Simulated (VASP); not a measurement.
Write the native input for VASP 6.6.1 that does the following.

| Item | Value |
| --- | --- |
| Task | single point |
| Functional | PBE |
| Potentials or basis | VASP PAW PBE potentials, release 64 (Ge_d_GW, Zr_sv_GW, S_GW) |
| Cutoff | 900 eV |
| k mesh | 5 × 5 × 1 |
| Occupations | fermi-dirac, width 0.05 eV |
| Spin | no spin polarisation |
| Dipole correction | yes |
| Further INCAR settings | ALGO = Normal; EDIFF = 1e-07 |

The structure of ZrGe2S lies in POSCAR:

```
ZrGe2S
1.0
    3.6260000000      0.0000000000      0.0000000000
    0.0000000000      3.6260000000      0.0000000000
    0.0000000000      0.0000000000     23.0190000000
Ge Zr S
4 2 2
Direct
    0.0000000000      0.0000000000      0.3258178027
    0.5000000000      0.5000000000      0.3258178027
    0.0000000000      0.0000000000      0.6741821973
    0.5000000000      0.5000000000      0.6741821973
    0.0000000000      0.5000000000      0.4219663756
    0.5000000000      0.0000000000      0.5780336244
    0.5000000000      0.0000000000      0.4574995439
    0.0000000000      0.5000000000      0.5425004561
```

The input as run:

INCAR

```
PREC = Accurate ; ENCUT = 900
EDIFF = 1E-7 ; ISMEAR = -1
SIGMA = 0.05 ; LREAL = False
LASPH = True ; NELM = 80
ALGO = Normal ; ISIF = 2
LWAVE = False ; LCHARG = False
LDIPOL = True ; IDIPOL = 3
DIPOL = 0.5 0.5 0.500 ; GGA = PE
```

KPOINTS

```
regular mesh
0
Gamma
  5 5 1
```

Potentials or basis: VASP PAW PBE potentials, release 64 (Ge_d_GW, Zr_sv_GW, S_GW).

Run with:

```console
$ cat potpaw_PBE.64/Ge_d_GW/POTCAR potpaw_PBE.64/Zr_sv_GW/POTCAR potpaw_PBE.64/S_GW/POTCAR > POTCAR
$ mpirun -np 1 vasp_std > vasp.out
```

It gave:

| Quantity | Value |
| --- | --- |
| Largest force | 1.367 eV/Å |
| Band gap on the k mesh | none (metal or under the smearing width) |

It took 6.2 min on 1 thread of Intel(R) Xeon(R) 6975P-C (Granite Rapids), on a shared host, peak memory 0.79 GiB.
